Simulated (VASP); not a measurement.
# Mg2BrCl3: accuracy against cost in the precision settings and speed settings, part 4 of 5

A convergence test on Mg2BrCl3: the precision settings and speed settings. The atoms are off their equilibrium sites, so that forces can be compared too. The series runs use PBE, on a cell relaxed with PBE. The cell is invented: it takes the structure of a Materials Project entry for MgCl2 (space group 2 there), with some of its atoms replaced by other elements, volume scaled by an estimate. It may not be a known or stable phase.

VASP 6.6.1; PBE; plane waves and PAW (Br, Cl, Mg); invented cell.

Still holding for the runs below: Spin-orbit coupling is off here; it would split degenerate levels, and it lifts a valence top of Br p states by about 0.1 eV.

So far. Step 12 (Speed settings: KPAR = 1, NCORE = 1): The series starts at -3.3308 eV an atom and -0.25 GPa, after 14 cycles in 38 s. Step 13 (Speed settings: KPAR = 1, NCORE = 2): Against the first of the series the energy stays within 0.01 meV an atom and the pressure within 0.01 GPa, after 14 cycles in 33 s.

### Step 14. Speed settings: KPAR = 1, NCORE = 8

File INCAR:

```
SYSTEM = Mg2BrCl3
PREC = Accurate
ENCUT = 400
EDIFF = 1E-06
NELM = 100
ISMEAR = -1
SIGMA = 0.05
LREAL = .FALSE.
ALGO = Normal
GGA = PE
NBANDS = 22
LORBIT = 11
LWAVE = .FALSE.
LCHARG = .FALSE.
KPAR = 1
NCORE = 8
ISIF = 2
```

File POSCAR:

```
Mg2BrCl3
1.0
    6.8250522344      0.0123374072     -0.0203061969
    1.5694631944      7.1769037554     -0.1079299663
    2.9025531970      2.4592977586      6.0192145089
Br Cl Mg
1 3 2
Direct
    0.5020500000      0.5068460000      0.0013990000
    0.7821230000      0.9843190000      0.9002250000
    0.2155710000      0.0160030000      0.1001490000
    0.4998520000     -0.0011410000      0.4955620000
    0.4904050000      0.8724270000      0.8597500000
    0.4928770000      0.1302090000      0.1452690000
```

File KPOINTS:

```
Automatic mesh
0
Gamma
5 4 5
0 0 0
```

Potentials, in the order of the species: Br, Cl and Mg (PBE family, release 64).

Started as:

```console
$ mpirun -np 8 vasp_std
```

Output:

```text
[banner, memory and clock lines left out]
running    8 mpi-ranks, on    1 nodes
[...]
[... a notice as in an earlier step ...]

 LDA part: xc-table for (Slater+PW92), standard interpolation
 POSCAR, INCAR and KPOINTS ok, starting setup
[...]
entering main loop
       N       E                     dE             d eps       ncg     rms          rms(c)
[... 1 cycle as in an earlier step ...]
DAV:   2     0.964703142125E+01   -0.20329E+03   -0.19585E+03  3358   0.188E+02
DAV:   3    -0.202867343717E+02   -0.29934E+02   -0.29814E+02  2820   0.831E+01
DAV:   4    -0.209331393493E+02   -0.64640E+00   -0.64574E+00  2796   0.153E+01
DAV:   5    -0.209466833456E+02   -0.13544E-01   -0.13542E-01  2776   0.223E+00    0.527E+00
[...]
DAV:  12    -0.199849048833E+02   -0.89338E-06   -0.13270E-05  2772   0.208E-02    0.178E-02
DAV:  13    -0.199849103375E+02   -0.54542E-05   -0.11469E-05  2694   0.198E-02    0.546E-03
DAV:  14    -0.199849103491E+02   -0.11563E-07   -0.45525E-07  2016   0.503E-03
   1 F= -.19984910E+02 E0= -.19984910E+02  d E =-.399991E-10
```

It took 26 s on 8 MPI ranks of AMD EPYC 7R43, shared host; peak memory 1.1 GiB.

OUTCAR, selected parts (step 14):

```text
  Total       -1.4236398     -0.2532020      0.2954299     -0.2503646     -0.6305152      0.3466433
  in kB       -7.6831508     -1.3664896      1.5943868     -1.3511767     -3.4027873      1.8707774
  external PRESSURE =      -2.4850845 kB  Pullay stress =       0.0000000 kB

  FREE ENERGIE OF THE ION-ELECTRON SYSTEM (eV)
  ---------------------------------------------------
  free  energy   TOTEN  =       -19.9849103491 eV

  energy  without entropy=      -19.9849103491  energy(sigma->0) =      -19.98491035

[... 3 parts as in an earlier step ...]

[... 1 further part left out ...]
[key lines of the parts left out:]
E-fermi :  -2.7107
```

Against the first of the series the energy stays within 0.01 meV an atom and the pressure within 0.01 GPa, after 14 cycles in 26 s.

### Step 15. Speed settings: KPAR = 2, NCORE = 1

Changes to INCAR since step 14:

```diff
@@ -14,4 +14,4 @@
 LCHARG = .FALSE.
-KPAR = 1
-NCORE = 8
+KPAR = 2
+NCORE = 1
 ISIF = 2
```

POSCAR is that of step 14.

KPOINTS is that of step 14.

Started as:

```console
$ mpirun -np 8 vasp_std
```

Output:

```text
[banner, memory and clock lines left out]
running    8 mpi-ranks, on    1 nodes
[...]
[... a notice as in an earlier step ...]

 LDA part: xc-table for (Slater+PW92), standard interpolation
 [... a notice as in an earlier step ...]

 POSCAR, INCAR and KPOINTS ok, starting setup
[...]
entering main loop
       N       E                     dE             d eps       ncg     rms          rms(c)
[... 1 cycle as in an earlier step ...]
DAV:   2     0.820851032393E+01   -0.20072E+03   -0.19095E+03  3648   0.175E+02
[... 5 cycles as in an earlier step ...]
DAV:   8    -0.199835896490E+02   -0.17257E-01   -0.38339E-02  3192   0.114E+00    0.335E-01
[... 2 cycles as in an earlier step ...]
DAV:  11    -0.199849026995E+02   -0.11472E-03   -0.19775E-04  3176   0.738E-02    0.299E-02
[... 2 cycles as in an earlier step ...]
DAV:  14    -0.199849103755E+02   -0.65938E-08   -0.43790E-07  2432   0.467E-03
   1 F= -.19984910E+02 E0= -.19984910E+02  d E =-.115329E-09
```

Run time: 40 s. Hardware: 8 MPI ranks; peak memory 2 GiB.

From OUTCAR (step 15):

```text
  Total       -1.4240754     -0.2535711      0.2949962     -0.2503762     -0.6305380      0.3466249
  in kB       -7.6855020     -1.3684815      1.5920460     -1.3512391     -3.4029106      1.8706779
  external PRESSURE =      -2.4873125 kB  Pullay stress =       0.0000000 kB

  FREE ENERGIE OF THE ION-ELECTRON SYSTEM (eV)
  ---------------------------------------------------
  free  energy   TOTEN  =       -19.9849103755 eV

[... 4 parts as in an earlier step ...]

[... 1 further part left out ...]
[key lines of the parts left out:]
E-fermi :  -2.7659
```

Against the first of the series the energy stays within 0.01 meV an atom and the pressure within 0.01 GPa, after 14 cycles in 40 s.

### Step 16. Speed settings: KPAR = 2, NCORE = 4

Changes to INCAR since step 15:

```diff
@@ -15,3 +15,3 @@
 KPAR = 2
-NCORE = 1
+NCORE = 4
 ISIF = 2
```

POSCAR is that of step 15.

KPOINTS is that of step 15.

Started as:

```console
$ mpirun -np 8 vasp_std
```

Output:

```text
[... set-up lines as in an earlier step ...]
 entering main loop
       N       E                     dE             d eps       ncg     rms          rms(c)
[... 1 cycle as in an earlier step ...]
DAV:   2     0.964703142126E+01   -0.20329E+03   -0.19585E+03  3358   0.188E+02
[... 2 cycles as in an earlier step ...]
DAV:   5    -0.209466833455E+02   -0.13544E-01   -0.13542E-01  2776   0.223E+00    0.527E+00
[... 5 cycles as in an earlier step ...]
DAV:  11    -0.199849039899E+02   -0.94714E-04   -0.19626E-04  2846   0.758E-02    0.290E-02
DAV:  12    -0.199849048833E+02   -0.89334E-06   -0.13270E-05  2772   0.208E-02    0.178E-02
[... 1 cycle as in an earlier step ...]
DAV:  14    -0.199849103491E+02   -0.11598E-07   -0.45525E-07  2016   0.503E-03
   1 F= -.19984910E+02 E0= -.19984910E+02  d E =-.399991E-10
```

Run time: 27 s. Hardware: 8 MPI ranks; peak memory 1.5 GiB; 3.5 min of CPU time.

OUTCAR, selected parts (step 16):

```text
  Total       -1.4236398     -0.2532020      0.2954299     -0.2503646     -0.6305152      0.3466433
  in kB       -7.6831508     -1.3664895      1.5943869     -1.3511767     -3.4027873      1.8707774
  external PRESSURE =      -2.4850845 kB  Pullay stress =       0.0000000 kB

[... 5 parts as in an earlier step ...]

[... 1 further part left out ...]
[key lines of the parts left out:]
E-fermi :  -2.7107
```

Against the first of the series the energy stays within 0.01 meV an atom and the pressure within 0.01 GPa, after 14 cycles in 27 s.

### Step 17. Speed settings: KPAR = 8, NCORE = 1

Changes to INCAR since step 16:

```diff
@@ -14,4 +14,4 @@
 LCHARG = .FALSE.
-KPAR = 2
-NCORE = 4
+KPAR = 8
+NCORE = 1
 ISIF = 2
```

POSCAR is that of step 16.

KPOINTS is that of step 16.

Started as:

```console
$ mpirun -np 8 vasp_std
```

Output:

```text
[... set-up lines as in an earlier step ...]
 entering main loop
       N       E                     dE             d eps       ncg     rms          rms(c)
[... 14 cycles as in an earlier step ...]
   1 F= -.19984910E+02 E0= -.19984910E+02  d E =-.399991E-10
```

The job ended after 39 s (8 MPI ranks; peak memory 3.6 GiB).

Parts of OUTCAR (step 17):

```text
[... 6 parts as in an earlier step ...]

[... 1 further part left out ...]
[key lines of the parts left out:]
E-fermi :  -2.7107
```

Against the first of the series the energy stays within 0.01 meV an atom and the pressure within 0.01 GPa, after 14 cycles in 39 s.

### Step 18. Speed settings: LREAL = Auto

Changes to INCAR since step 17:

```diff
@@ -7,3 +7,3 @@
 SIGMA = 0.05
-LREAL = .FALSE.
+LREAL = Auto
 ALGO = Normal
@@ -15,3 +15,2 @@
 KPAR = 8
-NCORE = 1
 ISIF = 2
```

POSCAR is that of step 17.

KPOINTS is that of step 17.

Started as:

```console
$ mpirun -np 8 vasp_std
```

Output:

```text
[banner, memory and clock lines left out]
running    8 mpi-ranks, on    1 nodes
[...]
[... a notice as in an earlier step ...]

 [... a notice as in an earlier step ...]

 LDA part: xc-table for (Slater+PW92), standard interpolation
 POSCAR, INCAR and KPOINTS ok, starting setup
[...]
entering main loop
       N       E                     dE             d eps       ncg     rms          rms(c)
[... 14 cycles as in an earlier step ...]
   1 F= -.19986449E+02 E0= -.19986449E+02  d E =-.399911E-10
```

Wall time 46 s (8 MPI ranks); peak memory 3.1 GiB; 5.9 min of CPU time.

Parts of OUTCAR (step 18):

```text
[... 6 parts as in an earlier step ...]

[... 1 further part left out ...]
[key lines of the parts left out:]
E-fermi :  -2.7108
```

Against the first of the series the energy moves by -0.26 meV an atom while the pressure stays within 0.01 GPa, after 14 cycles in 46 s.

### Step 19. Speed settings: NSIM = 1

Changes to INCAR since step 18:

```diff
@@ -7,3 +7,3 @@
 SIGMA = 0.05
-LREAL = Auto
+LREAL = .FALSE.
 ALGO = Normal
@@ -16 +16,2 @@
 ISIF = 2
+NSIM = 1
```

POSCAR is that of step 18.

KPOINTS is that of step 18.

Started as:

```console
$ mpirun -np 8 vasp_std
```

Output:

```text
[... set-up lines as in an earlier step ...]
 entering main loop
       N       E                     dE             d eps       ncg     rms          rms(c)
DAV:   1     0.220844224040E+03    0.22084E+03   -0.98519E+03  2314   0.899E+02
DAV:   2     0.161683598936E+02   -0.20468E+03   -0.19648E+03  3008   0.194E+02
DAV:   3    -0.199708120410E+02   -0.36139E+02   -0.35963E+02  2688   0.884E+01
DAV:   4    -0.209268584277E+02   -0.95605E+00   -0.95394E+00  2680   0.178E+01
[...]
DAV:  12    -0.199849083897E+02   -0.60139E-05   -0.22161E-05  2980   0.277E-02    0.188E-02
DAV:  13    -0.199849102186E+02   -0.18289E-05   -0.43207E-06  2312   0.120E-02    0.312E-03
DAV:  14    -0.199849104561E+02   -0.23745E-06   -0.65609E-07  1722   0.515E-03
   1 F= -.19984910E+02 E0= -.19984910E+02  d E =-.372675E-10
```

It took 35 s on 8 MPI ranks; peak memory 3.5 GiB.

Parts of OUTCAR (step 19):

```text
  Total       -1.4235178     -0.2537366      0.2947382     -0.2503688     -0.6301399      0.3464961
  in kB       -7.6824926     -1.3693750      1.5906537     -1.3511992     -3.4007616      1.8699829
  external PRESSURE =      -2.4870713 kB  Pullay stress =       0.0000000 kB

 POSITION                                       TOTAL-FORCE (eV/Angst)
 -----------------------------------------------------------------------------------
      4.22605      3.64722     -0.05648        -0.019607     -0.367238      0.139232
      9.49583      9.28793      5.29653        -0.578860      0.093854      0.122828
      1.78709      0.36381      0.59671         0.188721      0.115882      0.018809
      6.41758      8.39362      2.86494         0.101306      0.006184      0.262371
      7.21175      8.38176      5.07090         0.410091      0.428002      0.013907
      3.98992      1.29784      0.85034        -0.101652     -0.276685     -0.557147
 -----------------------------------------------------------------------------------
    total drift:                                0.000196     -0.000106     -0.000152

  FREE ENERGIE OF THE ION-ELECTRON SYSTEM (eV)
  ---------------------------------------------------
  free  energy   TOTEN  =       -19.9849104561 eV

  energy  without entropy=      -19.9849104560  energy(sigma->0) =      -19.98491046

[... 2 parts as in an earlier step ...]

[... 1 further part left out ...]
[key lines of the parts left out:]
E-fermi :  -2.7071
```

Against the first of the series the energy stays within 0.01 meV an atom and the pressure within 0.01 GPa, after 14 cycles in 35 s.

### Step 20. Speed settings: NSIM = 8

Changes to INCAR since step 19:

```diff
@@ -16,2 +16,2 @@
 ISIF = 2
-NSIM = 1
+NSIM = 8
```

POSCAR is that of step 19.

KPOINTS is that of step 19.

Started as:

```console
$ mpirun -np 8 vasp_std
```

Output:

```text
[... set-up lines as in an earlier step ...]
 entering main loop
       N       E                     dE             d eps       ncg     rms          rms(c)
DAV:   1     0.197810892973E+03    0.19781E+03   -0.10165E+04  2244   0.899E+02
DAV:   2     0.446654433053E-01   -0.19777E+03   -0.18990E+03  4002   0.172E+02
DAV:   3    -0.205556540116E+02   -0.20600E+02   -0.20525E+02  2826   0.711E+01
DAV:   4    -0.209384861737E+02   -0.38283E+00   -0.38255E+00  2802   0.119E+01
[...]
DAV:  12    -0.199849051313E+02   -0.14228E-05   -0.15575E-05  2798   0.223E-02    0.173E-02
DAV:  13    -0.199849103628E+02   -0.52314E-05   -0.10937E-05  2730   0.197E-02    0.618E-03
DAV:  14    -0.199849104094E+02   -0.46693E-07   -0.64817E-07  1998   0.614E-03
   1 F= -.19984910E+02 E0= -.19984910E+02  d E =-.404408E-10
```

Run time: 37 s. Hardware: 8 MPI ranks; peak memory 3.7 GiB; 4.8 min of CPU time.

OUTCAR, selected parts (step 20):

```text
  Total       -1.4237595     -0.2535964      0.2949802     -0.2504088     -0.6304701      0.3465600
  in kB       -7.6837968     -1.3686184      1.5919601     -1.3514154     -3.4025437      1.8703275
  external PRESSURE =      -2.4868184 kB  Pullay stress =       0.0000000 kB

 POSITION                                       TOTAL-FORCE (eV/Angst)
 -----------------------------------------------------------------------------------
      4.22605      3.64722     -0.05648        -0.019590     -0.367149      0.139237
      9.49583      9.28793      5.29653        -0.579248      0.094017      0.123090
      1.78709      0.36381      0.59671         0.189258      0.115655      0.018536
      6.41758      8.39362      2.86494         0.101239      0.006131      0.262284
      7.21175      8.38176      5.07090         0.410037      0.428003      0.013965
      3.98992      1.29784      0.85034        -0.101696     -0.276657     -0.557113
 -----------------------------------------------------------------------------------
    total drift:                                0.000427     -0.000218     -0.000387

  FREE ENERGIE OF THE ION-ELECTRON SYSTEM (eV)
  ---------------------------------------------------
  free  energy   TOTEN  =       -19.9849104094 eV

  energy  without entropy=      -19.9849104094  energy(sigma->0) =      -19.98491041

[... 2 parts as in an earlier step ...]

[... 1 further part left out ...]
[key lines of the parts left out:]
E-fermi :  -2.7114
```

Against the first of the series the energy stays within 0.01 meV an atom and the pressure within 0.01 GPa, after 14 cycles in 37 s.

### Step 21. Speed settings: ALGO = Fast

Changes to INCAR since step 20:

```diff
@@ -8,3 +8,3 @@
 LREAL = .FALSE.
-ALGO = Normal
+ALGO = Fast
 GGA = PE
@@ -16,2 +16 @@
 ISIF = 2
-NSIM = 8
```

POSCAR is that of step 20.

KPOINTS is that of step 20.

Started as:

```console
$ mpirun -np 8 vasp_std
```

Output:

```text
[... set-up lines as in an earlier step ...]
 entering main loop
       N       E                     dE             d eps       ncg     rms          rms(c)
[... 5 cycles as in an earlier step ...]
RMM:   6    -0.200450137775E+02    0.90167E+00   -0.15593E+00  2440   0.516E+00    0.360E+00
RMM:   7    -0.199731975031E+02    0.71816E-01   -0.10789E+00  2650   0.411E+00    0.242E+00
RMM:   8    -0.200077205852E+02   -0.34523E-01   -0.21731E-01  2355   0.224E+00    0.136E+00
RMM:   9    -0.199840469990E+02    0.23674E-01   -0.43517E-02  2839   0.970E-01    0.418E-01
[...]
RMM:  13    -0.199849078871E+02    0.44210E-05   -0.84366E-05  2873   0.505E-02    0.800E-03
RMM:  14    -0.199849104882E+02   -0.26011E-05   -0.26742E-05  3010   0.251E-02    0.356E-03
RMM:  15    -0.199849105186E+02   -0.30374E-07   -0.35344E-06  2342   0.106E-02
   1 F= -.19984911E+02 E0= -.19984911E+02  d E =-.308671E-10
```

Wall time 42 s (8 MPI ranks); peak memory 3.5 GiB.

OUTCAR, selected parts (step 21):

```text
  Total       -1.4181876     -0.2510932      0.2974016     -0.2505792     -0.6289967      0.3459711
  in kB       -7.6537262     -1.3551087      1.6050275     -1.3523350     -3.3945921      1.8671493
  external PRESSURE =      -2.4679358 kB  Pullay stress =       0.0000000 kB

 POSITION                                       TOTAL-FORCE (eV/Angst)
 -----------------------------------------------------------------------------------
      4.22605      3.64722     -0.05648        -0.019895     -0.367381      0.139379
      9.49583      9.28793      5.29653        -0.578948      0.093716      0.122498
      1.78709      0.36381      0.59671         0.188871      0.116178      0.019066
      6.41758      8.39362      2.86494         0.101271      0.006252      0.262404
      7.21175      8.38176      5.07090         0.410337      0.428278      0.013927
      3.98992      1.29784      0.85034        -0.101637     -0.277042     -0.557274
 -----------------------------------------------------------------------------------
    total drift:                               -0.000339      0.000132      0.000064

  FREE ENERGIE OF THE ION-ELECTRON SYSTEM (eV)
  ---------------------------------------------------
  free  energy   TOTEN  =       -19.9849105186 eV

  energy  without entropy=      -19.9849105186  energy(sigma->0) =      -19.98491052

[... 2 parts as in an earlier step ...]

[... 1 further part left out ...]
[key lines of the parts left out:]
E-fermi :  -2.6976
```

Against the first of the series the energy stays within 0.01 meV an atom and the pressure within 0.01 GPa, after 15 cycles in 42 s.

(Continued in part 5 of 5.)

[Lines on the potential files, build, host, timing and source positions are cut from VASP's logs without a mark.]

[Logs are printed without paths, hosts, clocks, repeated set-up lines and the standing remarks that a program may print on its own settings, such as how far it seeks lower states.]

[Hosts, paths, dates, database ids (printed as entryN), source tags and the programs' standing remarks are cut or masked in the printed files.]

[A measured line is paired with the nearest computed mode of its activity, which favours agreement.]

[In band tables of VASP the shares of atoms and orbitals are scaled to a sum of 1 inside the atoms' spheres.]
